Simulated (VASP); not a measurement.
# ZrIn (R-3m) in VASP: single point with PBEsol

Aim: the single point of ZrIn with PBEsol.

All numbers are computed with VASP 6.6.1; they aren't measurements. Logs are shortened: lines on timing, memory, paths and dates and some standing lists are left out, and cuts for length are marked.

## 1. The cell of the first run

Symmetry: R-3m, No. 166, trigonal system. The conventional cell has a = 3.237 Å, b = 3.237 Å, c = 15.365 Å, α = 90.00°, β = 90.00°, γ = 120.00°. Within 4.2 Å of Zr (site symmetry -3m) lie 6 In at 3.17 Å and 6 Zr at 3.24 Å. Within 4.2 Å of In (site symmetry -3m) lie 6 Zr at 3.17 Å and 6 In at 3.24 Å.

## 2. Single point, PBEsol

INCAR

```
SYSTEM = ZrIn
PREC = Accurate
ENCUT = 520
EDIFF = 1E-7
ISMEAR = 0
SIGMA = 0.15
LREAL = .False.
LASPH = .True.
NELM = 100
ALGO = Normal
ISIF = 2
LWAVE = .False.
LCHARG = .True.
GGA = PS
LELF = .True.
LVHAR = .True.
NBANDS = 20
```

KPOINTS

```
regular mesh
0
Gamma
  18 18 18
  0 0 0
```

POSCAR

```
ZrIn
1.0
    1.6183000722      0.9343259823      5.1215826104
   -1.6183000722      0.9343259823      5.1215826104
    0.0000000000     -1.8686519646      5.1215826104
Zr In
1 1
Direct
    0.5000000000      0.5000000000      0.5000000000
    0.0000000000      0.0000000000      0.0000000000
```

Potentials or basis: VASP PAW PBE potentials, release 64 (Zr_sv, In_d).

Started as:

```bash
> cat potpaw_PBE.64/Zr_sv/POTCAR potpaw_PBE.64/In_d/POTCAR > POTCAR
> mpirun -np 1 vasp_std > vasp.out
```

OUTCAR:

```text
SYSTEM = ZrIn
   PREC = Accurate
   ENCUT = 520
   EDIFF = 1E-7
   ISMEAR = 0
   LREAL = .False.
   LASPH = .True.
   NELM = 100
   ISIF = 2
   GGA = PS

 ion  position               nearest neighbor table
   1  0.500  0.500  0.500-   2 3.17   2 3.17   2 3.17   2 3.17   2 3.17   2 3.17
   2  0.000  0.000  0.000-   1 3.17   1 3.17   1 3.17   1 3.17   1 3.17   1 3.17

  LATTYP: Found a trigonal (rhomboedric) cell.
 ALAT       =     5.4518316739
 COS(alpha) =     0.8237767422

  Lattice vectors:

 A1 = (   1.6183000722,   0.9343259823,   5.1215826104)
 A2 = (  -1.6183000722,   0.9343259823,   5.1215826104)
 A3 = (   0.0000000000,  -1.8686519646,   5.1215826104)

Analysis of symmetry for initial positions (statically):
=====================================================================
 Subroutine PRICEL returns:
 Original cell was already a primitive cell.

 Routine SETGRP: Setting up the symmetry group for a
 trigonal (rhombohedral) supercell.

 Subroutine GETGRP returns: Found 12 space group operations
 (whereof 12 operations were pure point group operations)
 out of a pool of 12 trial point group operations.

The static configuration has the point symmetry D_3d.

Analysis of symmetry for dynamics (positions and initial velocities):
=====================================================================
 Subroutine PRICEL returns:
 Original cell was already a primitive cell.

 Routine SETGRP: Setting up the symmetry group for a
 trigonal (rhombohedral) supercell.

 Subroutine GETGRP returns: Found 12 space group operations
 (whereof 12 operations were pure point group operations)
 out of a pool of 12 trial point group operations.

The dynamic configuration has the point symmetry D_3d.

 Subroutine INISYM returns: Found 12 space group operations
 (whereof 12 operations are pure point group operations),
 and found     1 'primitive' translations

----------------------------------------------------------------------------------------

                                     Primitive cell

  volume of cell :      46.4636

  direct lattice vectors                    reciprocal lattice vectors
     1.618300072  0.934325982  5.121582610     0.308966185  0.178381710  0.065084049
    -1.618300072  0.934325982  5.121582610    -0.308966185  0.178381710  0.065084049
     0.000000000 -1.868651965  5.121582610     0.000000000 -0.356763421  0.065084049

  length of vectors
     5.451831674  5.451831674  5.451831674     0.362651447  0.362651447  0.362651447

  position of ions in fractional coordinates (direct lattice)
     0.500000000  0.500000000  0.500000000
     0.000000000  0.000000000  0.000000000

  ion indices of the primitive-cell ions
   primitive index   ion index
                 1           1
                 2           2

----------------------------------------------------------------------------------------

 KPOINTS: regular mesh

Automatic generation of k-mesh.
 Grid dimensions read from file:
 generate k-points for:   18   18   18

 Generating k-lattice:

  Cartesian coordinates                     Fractional coordinates (reciprocal lattice)
     0.017164788  0.009910095  0.003615780     0.055555556  0.000000000  0.000000000
    -0.017164788  0.009910095  0.003615780     0.000000000  0.055555556  0.000000000
     0.000000000 -0.019820190  0.003615780     0.000000000  0.000000000  0.055555556

  Length of vectors
     0.020147303  0.020147303  0.020147303

  Shift w.r.t. Gamma in fractional coordinates (k-lattice)
     0.000000000  0.000000000  0.000000000

 Subroutine IBZKPT returns following result:
 ===========================================

 Found    580 irreducible k-points:

 Following reciprocal coordinates:
            Coordinates               Weight
  0.000000  0.000000  0.000000      1.000000
  0.055556  0.000000  0.000000      6.000000
  0.111111  0.000000  0.000000      6.000000
  0.166667  0.000000 -0.000000      6.000000
  0.222222  0.000000  0.000000      6.000000
  0.277778  0.000000 -0.000000      6.000000
[... 16 lines left out ...]
 -0.277778  0.055556 -0.000000     12.000000
 -0.222222  0.055556  0.000000     12.000000
 [... further k-points ...]
   k-points           NKPTS =    580   k-points in BZ     NKDIM =    580   number of bands    NBANDS=     20
   number of dos      NEDOS =    301   number of ions     NIONS =      2
   total plane-waves  NPLWV =  74088
   dimension x,y,z NGX =    42 NGY =   42 NGZ =   42
   dimension x,y,z NGXF=    84 NGYF=   84 NGZF=   84
   ions per type =               1   1
   NGX,Y,Z   is equivalent  to a cutoff of  12.81, 12.81, 12.81 a.u.
   NGXF,Y,Z  is equivalent  to a cutoff of  25.61, 25.61, 25.61 a.u.
 SYSTEM =  ZrIn
   PREC   = accura    normal or accurate (medium, high low for compatibility)
   ISTART =      0    job   : 0-new  1-cont  2-samecut
   ICHARG =      2    charge: 1-file 2-atom 10-const
   ISPIN  =      1    spin polarized calculation?
   LNONCOLLINEAR =      F non collinear calculations
   LSORBIT =      F    spin-orbit coupling
   LASPH  =      T    aspherical Exc in radial PAW
   ENCUT  =  520.0 eV  38.22 Ry    6.18 a.u.  10.14 10.14 10.14*2*pi/ulx,y,z
   NELM   =    100;   NELMIN=  2; NELMDL= -5     # of ELM steps
   EDIFF  = 0.1E-06   stopping-criterion for ELM
   LREAL  =      F    real-space projection
   EDIFFG = 0.1E-05   stopping-criterion for IOM
   NSW    =      0    number of steps for IOM
   IBRION =     -1    ionic relax: 0-MD 1-quasi-New 2-CG
   NFREE  =      0    steps in history (QN), initial steepest desc. (CG)
   ISIF   =      2    stress and relaxation
   ISYM   =      2    0-nonsym 1-usesym 2-fastsym
   POTIM  = 0.5000    time-step for ionic-motion
   TEBEG  =    0.0;   TEEND  =   0.0 temperature during run
   PSTRESS=    0.0 pullay stress
   NELECT =      25.0000    total number of electrons
   NUPDOWN=      -1.0000    fix difference up-down
   EMIN   =  10.00;   EMAX   =-10.00  energy-range for DOS
   EFERMI =   0.00;   METHOD = LEGACY
   ISMEAR =     0;   SIGMA  =   0.15  broadening in eV -4-tet -1-fermi 0-gaus
   EFERMI_NEDOS =   21; number of points for ismear=-14 and -15
   IALGO  =     38    algorithm
   IMIX   =      4    mixing-type and parameters
     AMIX     =   0.40;   BMIX     =  1.00
     AMIX_MAG =   1.60;   BMIX_MAG =  1.00
  volume/ion in A,a.u.               =      23.23       156.78
  Fermi-wavevector in a.u.,A,eV,Ry     =   1.331529  2.516224 24.122703  1.772969
  Thomas-Fermi vector in A             =   2.460533
   LORBIT       =      0    0 simple, 1 ext, 2 COOP (PROOUT), +10 PAW based schemes
   GGA     = PS    functional components
   LHFCALC =     F    Hartree Fock is set to
   AEXX    =    0.0000 exact exchange contribution
   IVDW    =     0    specifies the selected vdW correction
   LEPSILON=     F    determine dielectric tensor
   LRPA    =     F    only Hartree local field effects (RPA)
 non-spin polarized calculation
 Gauss-broadening in eV      SIGMA  =   0.15
  energy-cutoff  :      520.00
  volume of cell :       46.46
 maximum number of plane-waves:      1278
 NGX is ok and might be reduce to    42
   NGX = 21   NGY = 21   NGZ = 21

 number of electron      24.9999997 magnetization

 Free energy of the ion-electron system (eV)
  ---------------------------------------------------
  ext. energy  EPLUGINS =         0.00000000
  ---------------------------------------------------
  free energy    TOTEN  =       -12.48272556 eV

  energy without entropy =      -12.46350953  energy(sigma->0) =      -12.47311754

 E-fermi :   8.6201     XC(G=0): -11.1088

 val. band max:        8.6175925176   @ k =   0.4444   0.3333   0.0000
 cond. band min:       8.6232636050   @ k =  -0.2222   0.1667   0.1111
 fundamental gap:      0.0056710875
 Fermi energy:         8.6201096866

 k-point     1 :       0.0000    0.0000    0.0000
  band No.  band energies     occupation
      1     -40.1615      2.00000
      2     -18.3261      2.00000
      3     -17.8144      2.00000
      4     -17.8144      2.00000
      5      -5.6254      2.00000
      6      -5.6254      2.00000
[... 12 lines left out ...]
     19      18.6207      0.00000
     20      18.9369      0.00000

 k-point     2 :       0.0556    0.0000    0.0000
  band No.  band energies     occupation
      1     -40.1590      2.00000
      2     -18.3231      2.00000
      3     -17.8355      2.00000
      4     -17.8192      2.00000
      5      -5.6295      2.00000
      6      -5.6144      2.00000
[... 12 lines left out ...]
     19      18.5502      0.00000
     20      19.0822      0.00000

 k-point     3 :       0.1111    0.0000    0.0000
  band No.  band energies     occupation
      1     -40.1520      2.00000
      2     -18.3143      2.00000
      3     -17.8960      2.00000
      4     -17.8330      2.00000
      5      -5.6439      2.00000
      6      -5.5827      2.00000
[... 12 lines left out ...]
     19      18.3549      0.00000
     20      19.3090      0.00000

 k-point     4 :       0.1667    0.0000   -0.0000
  band No.  band energies     occupation
      1     -40.1411      2.00000
      2     -18.3008      2.00000
      3     -17.9876      2.00000
      4     -17.8540      2.00000
      5      -5.6665      2.00000
      6      -5.5338      2.00000
[... 12 lines left out ...]
     19      18.0747      0.00000
     20      19.1126      0.00000

 k-point     5 :       0.2222    0.0000    0.0000
  band No.  band energies     occupation
      1     -40.1277      2.00000
      2     -18.2842      2.00000
      3     -18.0981      2.00000
      4     -17.8797      2.00000
      5      -5.6945      2.00000
      6      -5.4758      2.00000
[... 12 lines left out ...]
     19      17.7580      0.00000
     20      18.6469      0.00000
[... 353 lines left out ...]
      6      -5.5468      2.00000
[... 12 lines left out ...]
     19      16.0757      0.00000
     20      16.9043      0.00000

 k-point    22 :      -0.3333    0.0556    0.0000
  band No.  band energies     occupation
      1     -40.0932      2.00000
      2     -18.3643      2.00000
      3     -18.2409      2.00000
      4     -17.9546      2.00000
      5      -5.7537      2.00000
      6      -5.5234      2.00000
[... 12 lines left out ...]
     19      16.2355      0.00000
     20      17.6180      0.00000

 k-point    23 :      -0.2778    0.0556   -0.0000
  band No.  band energies     occupation
      1     -40.1055      2.00000
      2     -18.2698      2.00000
      3     -18.2561      2.00000
      4     -17.9298      2.00000
      5      -5.7285      2.00000
      6      -5.4917      2.00000
[... 12 lines left out ...]
     19      16.4861      0.00000
     20      18.3997      0.00000

 k-point    24 :      -0.2222    0.0556    0.0000
  band No.  band energies     occupation
      1     -40.1193      2.00000
      2     -18.2734      2.00000
      3     -18.1606      2.00000
      4     -17.9015      2.00000
      5      -5.7001      2.00000
      6      -5.4815      2.00000
[... 12 lines left out ...]
     19      16.8155      0.00000
     20      19.0913      0.00000

 [... further k-points ...]
[... 5 lines left out ...]
  --------------------------------------------------------------------------------------
  -------------------------------------------------------------------------------------
  Total       -1.1909969     -1.1909969     -1.2160939      0.0000000      0.0000000      0.0000000
  in kB      -41.0684492    -41.0684492    -41.9338528      0.0000000      0.0000000      0.0000000
  external PRESSURE =     -41.3569171 kB  Pullay stress =       0.0000000 kB

 VOLUME and BASIS-vectors are now :
 -----------------------------------------------------------------------------
  energy-cutoff  :      520.00
  volume of cell :       46.46
      direct lattice vectors                 reciprocal lattice vectors
     1.618300072  0.934325982  5.121582610     0.308966185  0.178381710  0.065084049
    -1.618300072  0.934325982  5.121582610    -0.308966185  0.178381710  0.065084049
     0.000000000 -1.868651965  5.121582610     0.000000000 -0.356763421  0.065084049

 POSITION                                       TOTAL-FORCE (eV/Angst)
 -----------------------------------------------------------------------------------
      0.00000      0.00000      7.68237         0.000000      0.000000      0.000000
      0.00000      0.00000      0.00000        -0.000000     -0.000000      0.000000
 -----------------------------------------------------------------------------------
    total drift:                                0.000000      0.000000     -0.000000

  FREE ENERGIE OF THE ION-ELECTRON SYSTEM (eV)
  ---------------------------------------------------
  free  energy   TOTEN  =       -12.4827255590 eV

  energy  without entropy=      -12.4635095265  energy(sigma->0) =      -12.47311754
```

Run time: 11 min. Hardware: 1 thread of Intel Xeon Platinum 8559C (Emerald Rapids), shared host; peak memory 0.69 GiB.

What came out:

| Quantity | Value |
| --- | --- |
| Free energy | -12.4827 eV |
| Pressure | -4.1 GPa |
| Band gap on the k mesh | zero (an odd number of electrons rules out a gap without spin polarisation) |

Stress tensor (GPa, compression positive):
```
-4.11  0.00  0.00
 0.00 -4.11  0.00
 0.00  0.00 -4.19
```

Levels at points of the mesh, in eV from the Fermi level:
```tsv
k point	band 8	band 9	band 10	band 11	band 12	band 13	band 14	band 15	band 16	band 17
(0.00, 0.00, 0.00)	-13.96	-13.96	-8.70	-2.42	-1.44	1.27	1.27	3.24	3.24	4.60
(0.50, 0.00, 0.00)	-13.91	-13.86	-3.66	-3.42	-2.34	-0.81	1.71	3.42	4.45	5.07
(0.50, 0.50, 0.00)	-13.93	-13.86	-4.43	-2.46	-1.73	0.57	0.75	2.46	3.72	5.08
(0.50, 0.50, 0.50)	-13.95	-13.95	-7.84	-4.90	-0.75	1.17	1.17	3.11	3.11	7.32
```

Caveat: the cell stands under tension; the PAW data sets were made with another functional, which shifts forces and pressure a little; spin-orbit coupling is left out, which moves the levels of the heavy elements.
